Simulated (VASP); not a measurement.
# Shielding tensors and field gradients of ZrO2 (Cubic zirconia)

Aim: NMR shielding tensors and field gradients of ZrO2 (Cubic zirconia). The cell is of the fluorite type, one of the forms listed for this formula. The start is a cell from a database of measured crystal structures.

Program: VASP 6.6.1. Level of theory: PBE; plane waves and PAW (Zr_sv, O), in the first sound run; inputs show where later runs differ. Results are calculated unless marked as measured.

The database entry behind the starting cell differs from later determinations by our own check (about 0.5 % short), so it need not match the best structure at ambient conditions.

### 1. The structure

It takes space group Fm-3m (No. 225, cubic). The conventional cell has a = 5.070 Å, b = 5.070 Å, c = 5.070 Å, α = 90.00°, β = 90.00°, γ = 90.00°. Zr has 8 O at 2.20 Å nearest. O has 4 Zr at 2.20 Å nearest. Farther neighbours and most contacts between anions are not listed.

### 2. Ground state

Linear response needs an insulator, so the gap is checked first.

INCAR

```
SYSTEM = ZrO2
PREC = Accurate
ENCUT = 520
EDIFF = 1E-07
NELM = 100
ISMEAR = 0
SIGMA = 0.01
LREAL = .FALSE.
ALGO = Normal
GGA = PE
NBANDS = 18
LASPH = .TRUE.
LORBIT = 11
LWAVE = .FALSE.
LCHARG = .FALSE.
KPAR = 2
```

POSCAR

```
ZrO2
1.0
    0.0000000000      2.5350000000      2.5350000000
    2.5350000000      0.0000000000      2.5350000000
    2.5350000000      2.5350000000      0.0000000000
Zr O
1 2
Direct
    0.0000000000      0.0000000000      0.0000000000
    0.7500000000      0.7500000000      0.7500000000
    0.2500000000      0.2500000000      0.2500000000
```

KPOINTS

```
Automatic mesh
0
Gamma
6 6 6
0 0 0
```

The projector-augmented-wave data sets are Zr_sv and O (PBE family, release 64).

Started as:

```console
mpirun -np 2 vasp_std
```

What it wrote:

```text
[banner, memory and clock lines left out]
running    2 mpi-ranks, on    1 nodes
 distrk:  each k-point on    1 cores,    2 groups
 distr:  one band on    1 cores,    1 groups

 POSCAR found type information on POSCAR ZrO
 POSCAR found :  2 types and       3 ions
 LDA part: xc-table for (Slater+PW92), standard interpolation
 POSCAR, INCAR and KPOINTS ok, starting setup
 FFT: planning ... GRIDC
 FFT: planning ... GRID_SOFT
 FFT: planning ... GRID
 WAVECAR not read
 entering main loop
       N       E                     dE             d eps       ncg     rms          rms(c)
DAV:   1     0.181313588083E+03    0.18131E+03   -0.14774E+04   576   0.137E+03
DAV:   2    -0.261395405830E+02   -0.20745E+03   -0.20261E+03   724   0.353E+02
DAV:   3    -0.345922293286E+02   -0.84527E+01   -0.84242E+01   774   0.694E+01
DAV:   4    -0.348572383655E+02   -0.26501E+00   -0.26488E+00   794   0.951E+00
DAV:   5    -0.348604091528E+02   -0.31708E-02   -0.31706E-02   722   0.111E+00    0.248E+01
DAV:   6    -0.285955875338E+02    0.62648E+01   -0.25497E+01   590   0.418E+01    0.877E+00
DAV:   7    -0.285730870438E+02    0.22500E-01   -0.13444E+00   816   0.818E+00    0.680E+00
DAV:   8    -0.285475097056E+02    0.25577E-01   -0.19378E-01   602   0.433E+00    0.598E-01
DAV:   9    -0.285451080584E+02    0.24016E-02   -0.22491E-02   700   0.104E+00    0.389E-01
DAV:  10    -0.285464208547E+02   -0.13128E-02   -0.50323E-03   600   0.720E-01    0.211E-01
DAV:  11    -0.285464297638E+02   -0.89091E-05   -0.16333E-03   584   0.375E-01    0.179E-01
DAV:  12    -0.285463459206E+02    0.83843E-04   -0.25791E-04   614   0.147E-01    0.178E-02
DAV:  13    -0.285463465426E+02   -0.62195E-06   -0.21106E-05   724   0.382E-02    0.149E-02
DAV:  14    -0.285463461811E+02    0.36149E-06   -0.37548E-06   606   0.164E-02    0.306E-03
DAV:  15    -0.285463462125E+02   -0.31437E-07   -0.12895E-07   544   0.322E-03
   1 F= -.28546346E+02 E0= -.28546346E+02  d E =-.752582E-32
```

Wall time 7.6 s (2 MPI ranks of Intel Xeon Platinum 8259CL at 2.50GHz (Skylake/Cascade Lake), shared host); peak memory 0.29 GiB; 14 s of CPU time.

Lines that name or quote the potential files are left out of all logs, and their timing lines are given in words.

From OUTCAR (step 2):

```text
ion  position               nearest neighbor table
   1  0.000  0.000  0.000-   2 2.20   2 2.20   2 2.20   2 2.20   3 2.20   3 2.20   3 2.20   3 2.20

  LATTYP: Found a face centered cubic cell.
 ALAT       =     5.0700000000

 Subroutine GETGRP returns: Found 48 space group operations
 (whereof 48 operations were pure point group operations)

The static configuration has the point symmetry O_h .

 Found     16 irreducible k-points:

   k-points           NKPTS =     16   k-points in BZ     NKDIM =     16   number of bands    NBANDS=     18

   dimension x,y,z NGX =    28 NGY =   28 NGZ =   28
   dimension x,y,z NGXF=    56 NGYF=   56 NGZF=   56

   ENCUT  =  520.0 eV  38.22 Ry    6.18 a.u.   6.67  6.67  6.67*2*pi/ulx,y,z

   NELECT =      24.0000    total number of electrons

 k-points in reciprocal lattice and weights: Automatic mesh
   0.00000000  0.00000000  0.00000000       0.005
   0.16666667  0.00000000  0.00000000       0.037
   0.33333333  0.00000000  0.00000000       0.037
   0.50000000  0.00000000  0.00000000       0.019
   0.16666667  0.16666667  0.00000000       0.028
   0.33333333  0.16666667  0.00000000       0.111
   0.50000000  0.16666667  0.00000000       0.111
  -0.33333333  0.16666667  0.00000000       0.111
  -0.16666667  0.16666667  0.00000000       0.056
[...]
-0.33333333  0.33333333  0.16666667       0.111
  -0.33333333  0.50000000  0.16666667       0.056

 average (electrostatic) potential at core
       1 -75.6433       2 -66.3961       3 -66.3961

 E-fermi :   7.4383

 k-point     1 :       0.0000    0.0000    0.0000
  band No.  band energies     occupation
    ...
      8       2.0579      2.00000
      9       2.0579      2.00000
     10       6.8226      2.00000
     11       6.8226      2.00000
     12       6.8226      2.00000
     13      10.7431      0.00000
     14      10.7431      0.00000
     15      14.0256      0.00000
     16      16.8686      0.00000
     17      16.8686      0.00000
    ...

 k-point     2 :       0.1667    0.0000    0.0000
  band No.  band energies     occupation
    ...
      8       2.3195      2.00000
      9       2.7844      2.00000
     10       6.2204      2.00000
     11       6.3706      2.00000
     12       6.3706      2.00000
     13      11.1984      0.00000
     14      11.1984      0.00000
     15      14.6257      0.00000
     16      16.1952      0.00000
     17      16.4890      0.00000
    ...

 k-point     3 :       0.3333    0.0000    0.0000
  band No.  band energies     occupation
    ...
      8       2.8446      2.00000
      9       4.1728      2.00000
     10       5.2782      2.00000
     11       5.8208      2.00000
     12       5.8208      2.00000
     13      11.5262      0.00000
     14      11.5262      0.00000
     15      13.7536      0.00000
     16      16.0148      0.00000
     17      16.0148      0.00000
    ...

  Total        1.4446247      1.4446247      1.4446247      0.0000000      0.0000000      0.0000000
  in kB       71.0398026     71.0398026     71.0398026      0.0000000      0.0000000      0.0000000
  external PRESSURE =      71.0398026 kB  Pullay stress =       0.0000000 kB

  energy-cutoff  :      520.00
  volume of cell :       32.58
      direct lattice vectors                 reciprocal lattice vectors
     0.000000000  2.535000000  2.535000000    -0.197238659  0.197238659  0.197238659
     2.535000000  0.000000000  2.535000000     0.197238659 -0.197238659  0.197238659
     2.535000000  2.535000000  0.000000000     0.197238659  0.197238659 -0.197238659

 POSITION                                       TOTAL-FORCE (eV/Angst)
 -----------------------------------------------------------------------------------
      0.00000      0.00000      0.00000        -0.000000      0.000000     -0.000000
      3.80250      3.80250      3.80250         0.000000     -0.000000      0.000000
      1.26750      1.26750      1.26750        -0.000000      0.000000     -0.000000
 -----------------------------------------------------------------------------------
    total drift:                                0.000000      0.000000      0.000000

  FREE ENERGIE OF THE ION-ELECTRON SYSTEM (eV)
  ---------------------------------------------------
  free  energy   TOTEN  =       -28.5463462125 eV

  energy  without entropy=      -28.5463462125  energy(sigma->0) =      -28.54634621

 total charge
# of ion       s       p       d       tot
------------------------------------------
    1        2.171   6.055   1.321   9.547
    2        1.565   3.546   0.000   5.111
    3        1.565   3.546   0.000   5.111
--------------------------------------------------
tot          5.300  13.147   1.321  19.769

[... 3 further parts left out ...]
```

The gap is read on the k-mesh alone, so it is an upper bound where the band edges lie off the mesh.

A gap read on the k-mesh alone can miss the band edges.

This step gave:

| Item | Value |
| --- | --- |
| free energy (TOTEN) | -28.55 eV |
| Fermi energy | 7.438 eV |
| pressure | 7.104 GPa |
| gap on the k-mesh | 3.385 eV |
| least direct gap on the k-mesh | 3.839 eV |

The cell has a gap of 3.39 eV on this mesh and a pressure of +7.1 GPa, which holds the misfit of the given cell and coordinates with this functional, and any error of cutoff, mesh and data sets. Spin-orbit coupling is left out, which can shift or reorder these edges.

(Continued in part 2 of 3.)

[Lines on the potential files, build, host, timing and source positions are cut from VASP's logs without a mark.]

[Logs are printed without paths, hosts, clocks, repeated set-up lines and the standing remarks that a program may print on its own settings, such as how far it seeks lower states.]

[Hosts, paths, dates, database ids (printed as entryN), source tags and the programs' standing remarks are cut or masked in the printed files.]
